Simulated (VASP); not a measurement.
# KCo2As2 (I4/mmm) in VASP: a series of runs, part 2 of 2

VASP 6.6.1. Earlier steps stand in the parts before.

## Step 4: Single point, PBEsol (16.37 Å³/atom)

This run uses another cell than the first one, of 16.37 Å³/atom.

INCAR reads:

```
SYSTEM = KCo2As2
PREC = Accurate ; ENCUT = 520
EDIFF = 1E-6 ; ISMEAR = 0
SIGMA = 0.1 ; LREAL = .False.
LASPH = .True. ; NELM = 80
ALGO = Fast ; ISIF = 2
LWAVE = .False. ; LCHARG = .True.
GGA = PS ; LELF = .True.
LVHAR = .True. ; NBANDS = 26
```

KPOINTS reads:

```
regular mesh
0
Gamma
  14 14 14
  0 0 0
```

POSCAR reads:

```
KCo2As2
1.0
   -1.8189638906      1.8189638906      6.1864018379
    1.8189638906     -1.8189638906      6.1864018379
    1.8189638906      1.8189638906     -6.1864018379
K Co As
1 2 2
Direct
    0.0000000000      0.0000000000      0.0000000000
    0.7500000000      0.2500000000      0.5000000000
    0.2500000000      0.7500000000      0.5000000000
    0.3572909449      0.3572909449      0.0000000000
    0.6427090551      0.6427090551      0.0000000000
```

Potentials or basis: VASP PAW PBE potentials, release 64 (K_sv, Co, As).

On the command line:

```console
cat potpaw_PBE.64/K_sv/POTCAR potpaw_PBE.64/Co/POTCAR potpaw_PBE.64/As/POTCAR > POTCAR
mpirun -np 1 vasp_std > vasp.out
```

OUTCAR:

```text
SYSTEM = KCo2As2
   PREC = Accurate
   ENCUT = 520
   EDIFF = 1E-6
   ISMEAR = 0
   LREAL = .False.
   LASPH = .True.
   NELM = 80
   ISIF = 2
   GGA = PS

 ion  position               nearest neighbor table
   1  0.000  0.000  0.000-   5 3.12   5 3.12   5 3.12   4 3.12   5 3.12   4 3.12   4 3.12   4 3.12

   2  0.750  0.250  0.500-   4 2.25   5 2.25   4 2.25   5 2.25   3 2.57   3 2.57   3 2.57   3 2.57

   3  0.250  0.750  0.500-   4 2.25   5 2.25   4 2.25   5 2.25   2 2.57   2 2.57   2 2.57   2 2.57

   4  0.357  0.357  0.000-   2 2.25   3 2.25   3 2.25   2 2.25   1 3.12   1 3.12   1 3.12   1 3.12

   5  0.643  0.643  0.000-   3 2.25   2 2.25   2 2.25   3 2.25   1 3.12   1 3.12   1 3.12   1 3.12

  LATTYP: Found a body centered tetragonal cell.
 ALAT       =     3.6379277812
 C/A-ratio  =     3.4010580803

  Lattice vectors:

 A1 = (  -1.8189638906,   1.8189638906,   6.1864018379)
 A2 = (   1.8189638906,  -1.8189638906,   6.1864018379)
 A3 = (   1.8189638906,   1.8189638906,  -6.1864018379)

Analysis of symmetry for initial positions (statically):
=====================================================================
 Subroutine PRICEL returns:
 Original cell was already a primitive cell.

 Routine SETGRP: Setting up the symmetry group for a
 body centered tetragonal supercell.

 Subroutine GETGRP returns: Found 16 space group operations
 (whereof 16 operations were pure point group operations)
 out of a pool of 16 trial point group operations.

The static configuration has the point symmetry D_4h.

Analysis of symmetry for dynamics (positions and initial velocities):
=====================================================================
 Subroutine PRICEL returns:
 Original cell was already a primitive cell.

 Routine SETGRP: Setting up the symmetry group for a
[... 131 lines left out ...]
     AMIX     =   0.40;   BMIX     =  1.00
     AMIX_MAG =   1.60;   BMIX_MAG =  1.00
  volume/ion in A,a.u.               =      16.37       110.50
  Fermi-wavevector in a.u.,A,eV,Ry     =   1.256300  2.374063 21.473930  1.578289
  Thomas-Fermi vector in A             =   2.390015
   LORBIT       =      0    0 simple, 1 ext, 2 COOP (PROOUT), +10 PAW based schemes
   GGA     = PS    functional components
   LHFCALC =     F    Hartree Fock is set to
   AEXX    =    0.0000 exact exchange contribution
   IVDW    =     0    specifies the selected vdW correction
   LEPSILON=     F    determine dielectric tensor
   LRPA    =     F    only Hartree local field effects (RPA)
 non-spin polarized calculation
 RMM-DIIS sequential band-by-band and
 Gauss-broadening in eV      SIGMA  =   0.10
  energy-cutoff  :      520.00
  volume of cell :       81.87
 maximum number of plane-waves:      2235
 NGX is ok and might be reduce to    50
   NGX = 25   NGY = 25   NGZ = 25

 number of electron      36.9999996 magnetization

 Free energy of the ion-electron system (eV)
  ---------------------------------------------------
  ext. energy  EPLUGINS =         0.00000000
  ---------------------------------------------------
  free energy    TOTEN  =       -28.61885316 eV

  energy without entropy =      -28.61040600  energy(sigma->0) =      -28.61462958

 E-fermi :   6.3177     XC(G=0): -11.0587

 val. band max:        6.3173394183   @ k =  -0.2857   0.2857   0.0714
 cond. band min:       6.3261464825   @ k =  -0.3571   0.2143   0.0000
 fundamental gap:      0.0088070642
 Fermi energy:         6.3177445653

 k-point     1 :       0.0000    0.0000    0.0000
  band No.  band energies     occupation
      1     -24.0425      2.00000
      2      -7.9549      2.00000
      3      -7.5428      2.00000
      4      -7.5428      2.00000
      5      -6.8839      2.00000
      6      -4.6919      2.00000
[... 685 lines left out ...]
     25      12.2075      0.00000
     26      12.7242      0.00000

 [... further k-points ...]

------------------------ aborting loop because EDIFF is reached ----------------------------------------

  FORCE on cell =-STRESS in cart. coord.  units (eV):
  Direction    XX          YY          ZZ          XY          YZ          ZX
  --------------------------------------------------------------------------------------
  -------------------------------------------------------------------------------------
  Total        4.6102348      4.6102348      4.5693846      0.0000000      0.0000000      0.0000000
  in kB       90.2167861     90.2167861     89.4173976      0.0000000      0.0000000      0.0000000
  external PRESSURE =      89.9503233 kB  Pullay stress =       0.0000000 kB

 VOLUME and BASIS-vectors are now :
 -----------------------------------------------------------------------------
  energy-cutoff  :      520.00
  volume of cell :       81.87
      direct lattice vectors                 reciprocal lattice vectors
    -1.818963891  1.818963891  6.186401838     0.000000000  0.274881762  0.080822425
     1.818963891 -1.818963891  6.186401838     0.274881762  0.000000000  0.080822425
     1.818963891  1.818963891 -6.186401838     0.274881762  0.274881762  0.000000000

 POSITION                                       TOTAL-FORCE (eV/Angst)
 -----------------------------------------------------------------------------------
      0.00000      0.00000      0.00000         0.000000      0.000000      0.000000
      0.00000      1.81896      3.09320         0.000000      0.000000      0.000000
      1.81896      0.00000      3.09320         0.000000      0.000000      0.000000
      0.00000      0.00000      4.42069         0.000000      0.000000      0.018239
      0.00000      0.00000      7.95211        -0.000000     -0.000000     -0.018239
 -----------------------------------------------------------------------------------
    total drift:                               -0.000000     -0.000000      0.000000

  FREE ENERGIE OF THE ION-ELECTRON SYSTEM (eV)
  ---------------------------------------------------
  free  energy   TOTEN  =       -28.6188531588 eV

  energy  without entropy=      -28.6104060006  energy(sigma->0) =      -28.61462958
```

stdout:

```text
POSCAR found type information on POSCAR K CoAs
 POSCAR found :  3 types and       5 ions
 scaLAPACK will be used
 -----------------------------------------------------------------------------
|                                                                             |
|                                                                             |
|     You enforced a specific xc type in the INCAR file but a different       |
[... 29 lines left out ...]
WARNING in EDDRMM: call to ZHEGV failed, returncode =   6  3     10
WARNING in EDDRMM: call to ZHEGV failed, returncode =   8  4     11
WARNING in EDDRMM: call to ZHEGV failed, returncode =   6  3     26
WARNING in EDDRMM: call to ZHEGV failed, returncode =   8  4      8
WARNING in EDDRMM: call to ZHEGV failed, returncode =   6  3     15
WARNING in EDDRMM: call to ZHEGV failed, returncode =   8  4     24
WARNING in EDDRMM: call to ZHEGV failed, returncode =   6  3     23
```

Wall time 18 min (1 thread of Intel Xeon 6975P-C (Granite Rapids), shared host); peak memory 0.75 GiB.

What came out:

```yaml
Free_energy: -28.6189 eV
Pressure: 9.0 GPa
Largest_force: 0.018 eV/Å
Band_gap_on_the_k_mesh: zero (an odd number of electrons rules out a gap without spin polarisation)
```

Forces in eV/Å, atoms in the order of the input:
```
K    0.000  0.000  0.000
Co   0.000  0.000  0.000
Co   0.000  0.000  0.000
As   0.000  0.000  0.018
As   0.000  0.000 -0.018
```

Caveat: the cell stands under pressure; the PAW data sets were made with another functional, which shifts forces and pressure a little; the run has no spin polarisation.

## Step 5: The runs side by side

| cell | further INCAR settings | gap on the mesh (eV) | pressure (GPa) | largest force (eV/Å) |
| --- | --- | --- | --- | --- |
| a = 7.477 Å, angles 150.9, 150.9, 41.6°, 5 atoms, atomic positions A | ALGO = Fast; EDIFF = 1e-07; NBANDS = 26 | none | -2.2 | 0.02 |
| a = 7.638 Å, angles 151.3, 151.3, 41.0°, 5 atoms, atomic positions B | ALGO = Fast; EDIFF = 1e-06; NBANDS = 26 | none | -3.4 | 0.03 |
| a = 6.700 Å, angles 148.5, 148.5, 45.2°, 5 atoms, atomic positions C | ALGO = Fast; EDIFF = 1e-06; NBANDS = 26 | none | 9.0 | 0.02 |

Alike in all rows: task single point; level PBEsol; potentials or basis VASP PAW PBE potentials, release 64 (K_sv, Co, As); no spin polarisation; k mesh 14 × 14 × 14; cutoff (eV) 520; smearing gaussian 0.1 eV.

Caveats: the PAW data sets were made with another functional, which shifts forces and pressure a little; the run has no spin polarisation; the cell stands under tension (at least some runs); the cell stands under pressure (at least some runs).

Total energies depend on the potentials used, so only differences within one code and one set of settings carry meaning.
